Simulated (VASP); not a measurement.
# NiBi (P6_3/mmc) in VASP: notebook

NiBi is run at these levels: PBEsol; tasks: single point.

All numbers are computed with VASP 6.6.1; they aren't measurements. Logs are shortened: lines on timing, memory, paths and dates and some standing lists are left out, and cuts for length are marked.

## Step 1: The cell of the first run

It takes space group P6_3/mmc (No. 194, hexagonal). Conventional cell: a = 4.043 Å, b = 4.043 Å, c = 5.149 Å, α = 90.00°, β = 90.00°, γ = 120.00°. Within 3.4 Å of Ni (site symmetry -3m) lie 2 Ni at 2.57 Å and 6 Bi at 2.67 Å. Bi (site symmetry -6m2) has 6 Ni at 2.67 Å and 6 Bi at 3.48 Å within 3.5 Å.

## Step 2: Single point, PBEsol, collinear spin, ferromagnetic start

The input, INCAR:

```
  ALGO = Normal
  EDIFF = 1E-6
  ENCUT = 520
  GGA = PS
  ISIF = 2
  ISMEAR = 1
  ISPIN = 2
  LASPH = True
  LCHARG = False
  LMAXMIX = 4
  LORBIT = 11
  LREAL = False
  LWAVE = False
  MAGMOM = 1.5 1.5 0 0
  NBANDS = 37
  NELM = 150
  PREC = Accurate
  SIGMA = 0.01
```

The input, KPOINTS:

```
k-points
0
Gamma
  8 8 5
```

The input, POSCAR:

```
NiBi
1.0
    4.0433887720      0.0000000000      0.0000000000
   -2.0216943860      3.5016773974      0.0000000000
    0.0000000000      0.0000000000      5.1488781519
Ni Bi
2 2
Direct
    0.0000000000      0.0000000000      0.5000000000
    0.0000000000      0.0000000000      0.0000000000
    0.3333333333      0.6666666667      0.2500000000
    0.6666666667      0.3333333333      0.7500000000
```

Potentials or basis: VASP PAW PBE potentials, release 64 (Ni, Bi_d).

The run is started by

```sh
$ cat potpaw_PBE.64/Ni/POTCAR potpaw_PBE.64/Bi_d/POTCAR > POTCAR
$ mpirun -np 1 vasp_std > vasp.out
```

OUTCAR:

```text
EDIFF = 1E-6
   ENCUT = 520
   GGA = PS
   ISIF = 2
   ISMEAR = 1
   ISPIN = 2
   LASPH = True
   LORBIT = 11
   LREAL = False
   NELM = 150
   PREC = Accurate

 ion  position               nearest neighbor table
   1  0.000  0.000  0.500-   2 2.57   2 2.57   4 2.67   3 2.67   4 2.67   3 2.67   4 2.67   3 2.67

   2  0.000  0.000  0.000-   1 2.57   1 2.57   4 2.67   3 2.67   4 2.67   3 2.67   4 2.67   3 2.67

   3  0.333  0.667  0.250-   1 2.67   2 2.67   1 2.67   2 2.67   1 2.67   2 2.67   4 3.48   4 3.48
                             4 3.48   4 3.48   4 3.48   4 3.48
   4  0.667  0.333  0.750-   1 2.67   2 2.67   1 2.67   2 2.67   1 2.67   2 2.67   3 3.48   3 3.48
                             3 3.48   3 3.48   3 3.48   3 3.48

  LATTYP: Found a hexagonal cell.
 ALAT       =     4.0433887720
 C/A-ratio  =     1.2734066503

  Lattice vectors:

 A1 = (   4.0433887720,   0.0000000000,   0.0000000000)
 A2 = (  -2.0216943860,   3.5016773974,   0.0000000000)
 A3 = (   0.0000000000,   0.0000000000,   5.1488781519)

Analysis of symmetry for initial positions (statically):
=====================================================================
 Subroutine PRICEL returns:
 Original cell was already a primitive cell.

 Routine SETGRP: Setting up the symmetry group for a
 hexagonal supercell.

 Subroutine GETGRP returns: Found 24 space group operations
 (whereof 12 operations were pure point group operations)
 out of a pool of 24 trial point group operations.

The static configuration has the point symmetry D_3d.
 The point group associated with its full space group is D_6h.

Analysis of symmetry for dynamics (positions and initial velocities):
=====================================================================
 Subroutine PRICEL returns:
 Original cell was already a primitive cell.

 Routine SETGRP: Setting up the symmetry group for a
 hexagonal supercell.

 Subroutine GETGRP returns: Found 24 space group operations
 (whereof 12 operations were pure point group operations)
 out of a pool of 24 trial point group operations.

The dynamic configuration has the point symmetry D_3d.
 The point group associated with its full space group is D_6h.

Analysis of structural, dynamic, and magnetic symmetry:
=====================================================================
 Subroutine PRICEL returns:
 Original cell was already a primitive cell.

 Routine SETGRP: Setting up the symmetry group for a
 hexagonal supercell.

 Subroutine GETGRP returns: Found 24 space group operations
 (whereof 12 operations were pure point group operations)
 out of a pool of 24 trial point group operations.

The overall configuration has the point symmetry D_3d.
 The point group associated with its full space group is D_6h.

 Subroutine INISYM returns: Found 24 space group operations
 (whereof 12 operations are pure point group operations),
 and found     1 'primitive' translations

----------------------------------------------------------------------------------------

                                     Primitive cell

  volume of cell :      72.9011

  direct lattice vectors                    reciprocal lattice vectors
     4.043388772  0.000000000  0.000000000     0.247317301  0.142788710  0.000000000
    -2.021694386  3.501677397  0.000000000     0.000000000  0.285577421  0.000000000
     0.000000000  0.000000000  5.148878152     0.000000000  0.000000000  0.194217064

  length of vectors
     4.043388772  4.043388775  5.148878152     0.285577421  0.285577421  0.194217064

  position of ions in fractional coordinates (direct lattice)
     0.000000000  0.000000000  0.500000000
     0.000000000  0.000000000  0.000000000
     0.333333333  0.666666667  0.250000000
     0.666666667  0.333333333  0.750000000

  ion indices of the primitive-cell ions
   primitive index   ion index
                 1           1
                 2           2
                 3           3
                 4           4

----------------------------------------------------------------------------------------

 KPOINTS: k-points

Automatic generation of k-mesh.
 Grid dimensions read from file:
 generate k-points for:    8    8    5

 Generating k-lattice:

  Cartesian coordinates                     Fractional coordinates (reciprocal lattice)
     0.030914663  0.017848589  0.000000000     0.125000000  0.000000000  0.000000000
     0.000000000  0.035697178  0.000000000     0.000000000  0.125000000  0.000000000
     0.000000000  0.000000000  0.038843413     0.000000000  0.000000000  0.200000000

  Length of vectors
     0.035697178  0.035697178  0.038843413

  Shift w.r.t. Gamma in fractional coordinates (k-lattice)
     0.000000000  0.000000000  0.000000000

 Subroutine IBZKPT returns following result:
 ===========================================

 Found     30 irreducible k-points:

 Following reciprocal coordinates:
            Coordinates               Weight
  0.000000  0.000000  0.000000      1.000000
  0.125000  0.000000  0.000000      6.000000
  0.250000  0.000000  0.000000      6.000000
  0.375000  0.000000  0.000000      6.000000
  0.500000  0.000000  0.000000      3.000000
  0.125000  0.125000  0.000000      6.000000
[... 16 lines left out ...]
  0.250000  0.000000  0.400000     12.000000
  0.375000  0.000000  0.400000     12.000000
 [... further k-points ...]
   k-points           NKPTS =     30   k-points in BZ     NKDIM =     30   number of bands    NBANDS=     37
   number of dos      NEDOS =    301   number of ions     NIONS =      4
   total plane-waves  NPLWV =  36000
   dimension x,y,z NGX =    30 NGY =   30 NGZ =   40
   dimension x,y,z NGXF=    60 NGYF=   60 NGZF=   80
   ions per type =               2   2
   NGX,Y,Z   is equivalent  to a cutoff of  12.33, 12.33, 12.92 a.u.
   NGXF,Y,Z  is equivalent  to a cutoff of  24.67, 24.67, 25.83 a.u.
 SYSTEM =  unknown system
   PREC   = accura    normal or accurate (medium, high low for compatibility)
   ISTART =      0    job   : 0-new  1-cont  2-samecut
   ICHARG =      2    charge: 1-file 2-atom 10-const
   ISPIN  =      2    spin polarized calculation?
   LNONCOLLINEAR =      F non collinear calculations
   LSORBIT =      F    spin-orbit coupling
   LASPH  =      T    aspherical Exc in radial PAW
   ENCUT  =  520.0 eV  38.22 Ry    6.18 a.u.   7.52  7.52  9.57*2*pi/ulx,y,z
   NELM   =    150;   NELMIN=  2; NELMDL= -5     # of ELM steps
   EDIFF  = 0.1E-05   stopping-criterion for ELM
   LREAL  =      F    real-space projection
   EDIFFG = 0.1E-04   stopping-criterion for IOM
   NSW    =      0    number of steps for IOM
   IBRION =     -1    ionic relax: 0-MD 1-quasi-New 2-CG
   NFREE  =      0    steps in history (QN), initial steepest desc. (CG)
   ISIF   =      2    stress and relaxation
   ISYM   =      2    0-nonsym 1-usesym 2-fastsym
   POTIM  = 0.5000    time-step for ionic-motion
   TEBEG  =    0.0;   TEEND  =   0.0 temperature during run
   PSTRESS=    0.0 pullay stress
   NELECT =      50.0000    total number of electrons
   NUPDOWN=      -1.0000    fix difference up-down
   EMIN   =  10.00;   EMAX   =-10.00  energy-range for DOS
   EFERMI =   0.00;   METHOD = LEGACY
   ISMEAR =     1;   SIGMA  =   0.01  broadening in eV -4-tet -1-fermi 0-gaus
   EFERMI_NEDOS =   21; number of points for ismear=-14 and -15
   IALGO  =     38    algorithm
   IMIX   =      4    mixing-type and parameters
     AMIX     =   0.40;   BMIX     =  1.00
     AMIX_MAG =   1.60;   BMIX_MAG =  1.00
  volume/ion in A,a.u.               =      18.23       122.99
  Fermi-wavevector in a.u.,A,eV,Ry     =   1.443733  2.728259 28.359490  2.084364
  Thomas-Fermi vector in A             =   2.562107
   LORBIT       =     11    0 simple, 1 ext, 2 COOP (PROOUT), +10 PAW based schemes
   GGA     = PS    functional components
   LHFCALC =     F    Hartree Fock is set to
   AEXX    =    0.0000 exact exchange contribution
   IVDW    =     0    specifies the selected vdW correction
   LEPSILON=     F    determine dielectric tensor
   LRPA    =     F    only Hartree local field effects (RPA)
 spin polarized calculation
 Methfessel and Paxton  Order N= 1 SIGMA  =   0.01
  energy-cutoff  :      520.00
  volume of cell :       72.90
 maximum number of plane-waves:      1987
   NGX = 15   NGY = 15   NGZ = 19

 number of electron      49.9999972 magnetization       0.1083892

 number of electron      49.9999972 magnetization      -0.0155415

 Free energy of the ion-electron system (eV)
  ---------------------------------------------------
  ext. energy  EPLUGINS =         0.00000000
  ---------------------------------------------------
  free energy    TOTEN  =       -21.08900572 eV

  energy without entropy =      -21.08894150  energy(sigma->0) =      -21.08898431

 E-fermi :   9.8436     XC(G=0): -11.9387

 val. band max:        9.8383511731   @ k =   0.1250   0.0000   0.2000
 cond. band min:       9.8442499815   @ k =   0.1250   0.0000   0.2000
 fundamental gap:      0.0058988083
 Fermi energy:         9.8435887648

 spin component 1

 k-point     1 :       0.0000    0.0000    0.0000
  band No.  band energies     occupation
      1     -12.9891      1.00000
      2     -12.9891      1.00000
      3     -12.9434      1.00000
      4     -12.8936      1.00000
      5     -12.8936      1.00000
      6     -12.8890      1.00000
[... 29 lines left out ...]
     36      18.9994      0.00000
     37      20.3817      0.00000

 k-point     2 :       0.1250    0.0000    0.0000
  band No.  band energies     occupation
      1     -12.9927      1.00000
      2     -12.9864      1.00000
      3     -12.9443      1.00000
      4     -12.9077      1.00000
      5     -12.8910      1.00000
      6     -12.8819      1.00000
[... 29 lines left out ...]
     36      20.2750      0.00000
     37      20.9859      0.00000
[... 838 lines left out ...]
     36      20.4490      0.00000
     37      21.8376      0.00000

 k-point    24 :       0.3750    0.0000    0.4000
  band No.  band energies     occupation
      1     -12.9766      1.00000
      2     -12.9565      1.00000
      3     -12.9541      1.00000
      4     -12.9137      1.00000
      5     -12.9104      1.00000
      6     -12.8857      1.00000
[... 29 lines left out ...]
     36      20.5195      0.00000
     37      21.8447      0.00000

 [... further k-points ...]

 spin component 2

 k-point     1 :       0.0000    0.0000    0.0000
  band No.  band energies     occupation
      1     -12.9895      1.00000
      2     -12.9895      1.00000
      3     -12.9438      1.00000
      4     -12.8940      1.00000
      5     -12.8940      1.00000
      6     -12.8894      1.00000
[... 29 lines left out ...]
     36      18.9989      0.00000
     37      20.3804      0.00000

 k-point     2 :       0.1250    0.0000    0.0000
  band No.  band energies     occupation
      1     -12.9930      1.00000
      2     -12.9868      1.00000
      3     -12.9446      1.00000
      4     -12.9081      1.00000
      5     -12.8914      1.00000
      6     -12.8823      1.00000
[... 29 lines left out ...]
     36      20.2743      0.00000
     37      20.9857      0.00000
[... 838 lines left out ...]
     36      20.4476      0.00000
     37      21.8374      0.00000

 k-point    24 :       0.3750    0.0000    0.4000
  band No.  band energies     occupation
      1     -12.9769      1.00000
      2     -12.9569      1.00000
      3     -12.9544      1.00000
      4     -12.9141      1.00000
      5     -12.9108      1.00000
      6     -12.8860      1.00000
[... 29 lines left out ...]
     36      20.5178      0.00000
     37      21.8339      0.00000

 [... further k-points ...]
[... 5 lines left out ...]
  --------------------------------------------------------------------------------------
  -------------------------------------------------------------------------------------
  Total        1.9072435      1.9072435      1.5836057      0.0000000      0.0000000      0.0000000
  in kB       41.9162551     41.9162552     34.8035385      0.0000000      0.0000000      0.0000000
  external PRESSURE =      39.5453496 kB  Pullay stress =       0.0000000 kB

 VOLUME and BASIS-vectors are now :
 -----------------------------------------------------------------------------
  energy-cutoff  :      520.00
  volume of cell :       72.90
      direct lattice vectors                 reciprocal lattice vectors
     4.043388772  0.000000000  0.000000000     0.247317301  0.142788710  0.000000000
    -2.021694386  3.501677397  0.000000000     0.000000000  0.285577421  0.000000000
     0.000000000  0.000000000  5.148878152     0.000000000  0.000000000  0.194217064

 POSITION                                       TOTAL-FORCE (eV/Angst)
 -----------------------------------------------------------------------------------
      0.00000      0.00000      2.57444         0.000000     -0.000000      0.000000
      0.00000      0.00000      0.00000         0.000000     -0.000000      0.000000
     -0.00000      2.33445      1.28722        -0.000000     -0.000000      0.000000
      2.02169      1.16723      3.86166         0.000000      0.000000     -0.000000
 -----------------------------------------------------------------------------------
    total drift:                               -0.000000      0.000000     -0.000000

  FREE ENERGIE OF THE ION-ELECTRON SYSTEM (eV)
  ---------------------------------------------------
  free  energy   TOTEN  =       -21.0890057206 eV

  energy  without entropy=      -21.0889414970  energy(sigma->0) =      -21.08898431

 total charge

# of ion       s       p       d       tot
------------------------------------------
    1        0.452   0.433   8.490   9.375
    2        0.452   0.433   8.490   9.375
    3        1.466   1.476   9.975  12.917
    4        1.466   1.476   9.975  12.917
--------------------------------------------------
tot          3.835   3.819  36.930  44.583

 magnetization (x)

# of ion       s       p       d       tot
------------------------------------------
    1       -0.000  -0.000  -0.005  -0.006
    2       -0.000  -0.000  -0.005  -0.006
    3       -0.000  -0.001  -0.000  -0.001
    4       -0.000  -0.001  -0.000  -0.001
--------------------------------------------------
tot         -0.002  -0.003  -0.011  -0.015
```

Run time: 3 min. Hardware: 1 thread of Intel Xeon Platinum 8488C (Sapphire Rapids), shared host; peak memory 0.28 GiB.

Results:

| Property | Result |
| --- | --- |
| Free energy | -21.0890 eV |
| Pressure | 4.0 GPa |
| Band gap on the k mesh | zero (filled and empty bands overlap) |
| Net moment | -0.02 μB per cell |
| Valence electrons inside the program's atomic spheres | Ni 9.38; Bi 12.92 |

Stress tensor (GPa, compression positive):
```
4.19 0.00 0.00
0.00 4.19 0.00
0.00 0.00 3.48
```

Caveat: the cell stands under pressure; the PAW data sets were made with another functional, which shifts forces and pressure a little; spin-orbit coupling is left out, which moves the levels of the heavy elements.

## Step 3: Single point, PBEsol, collinear spin, ferromagnetic start

This run uses another cell than the first one, of 18.74 Å³/atom.

The input, INCAR:

```
SYSTEM = NiBi
PREC     = Accurate       ! precision mode
ENCUT    = 520            ! plane-wave cutoff, eV
EDIFF    = 1E-6           ! SCF threshold, eV
ISMEAR   = 1              ! smearing method
SIGMA    = 0.01           ! smearing width, eV
LREAL    = .False.        ! projectors in reciprocal space
LASPH    = .True.         ! aspherical terms in the spheres
NELM     = 150            ! most SCF steps
ALGO     = Normal         ! electronic algorithm
ISIF     = 2              ! what is computed and relaxed
LWAVE    = .False.        ! write WAVECAR
LCHARG   = .False.        ! write CHGCAR
ISPIN    = 2              ! spin polarisation
MAGMOM   = 1.5 1.5 0 0    ! initial moments
LORBIT   = 11             ! projections on sites
LMAXMIX  = 4              ! l up to which the mixer works
GGA      = PS             ! functional
NBANDS   = 37             ! bands
```

The input, KPOINTS:

```
regular mesh
0
Gamma
  8 8 5
  0 0 0
```

The input, POSCAR:

```
NiBi
1.0
    4.0810038509      0.0000000000      0.0000000000
   -2.0405019254      3.5342530112      0.0000000000
    0.0000000000      0.0000000000      5.1967774434
Ni Bi
2 2
Direct
    0.0000000000      0.0000000000      0.5000000000
    0.0000000000      0.0000000000      0.0000000000
    0.3333333333      0.6666666667      0.2500000000
    0.6666666667      0.3333333333      0.7500000000
```

Potentials or basis: VASP PAW PBE potentials, release 64 (Ni, Bi_d).

The run is started by

```sh
$ cat potpaw_PBE.64/Ni/POTCAR potpaw_PBE.64/Bi_d/POTCAR > POTCAR
$ mpirun -np 1 vasp_std > vasp.out
```

Wall time 3.8 min (1 thread of Intel Xeon Platinum 8488C (Sapphire Rapids), shared host); peak memory 0.28 GiB.

It converged, with:

| Item | Value |
| --- | --- |
| Free energy | -21.1181 eV |
| Pressure | 0.6 GPa |
| Band gap on the k mesh | zero (filled and empty bands overlap) |
| Net moment | 0.03 μB per cell |
| Valence electrons inside the program's atomic spheres | Ni 9.33; Bi 12.89 |

Stress tensor (GPa, compression positive):
```
0.81 0.00 0.00
0.00 0.81 0.00
0.00 0.00 0.07
```

Levels at points of the mesh, in eV from the Fermi level:
Spin up:
| k point | band 23 | band 24 | band 25 | band 26 | band 27 | band 28 |
| --- | --- | --- | --- | --- | --- | --- |
| (0.00, 0.00, 0.00) | 0.16 | 0.87 | 0.87 | 2.53 | 2.53 | 2.81 |
| (0.50, 0.00, 0.00) | -1.29 | -1.07 | -1.01 | -0.69 | 1.38 | 3.65 |
Spin down:
```csv
k point,band 21,band 22,band 23,band 24,band 25,band 26,band 27,band 28,band 29,band 30
"(0.00, 0.00, 0.00)",-1.02,-1.02,0.19,0.87,0.87,2.53,2.53,2.81,3.73,4.39
"(0.50, 0.00, 0.00)",-1.76,-1.50,-1.28,-1.06,-1.00,-0.68,1.39,3.65,4.17,5.06
```

Caveat: the PAW data sets were made with another functional, which shifts forces and pressure a little; spin-orbit coupling is left out, which moves the levels of the heavy elements.
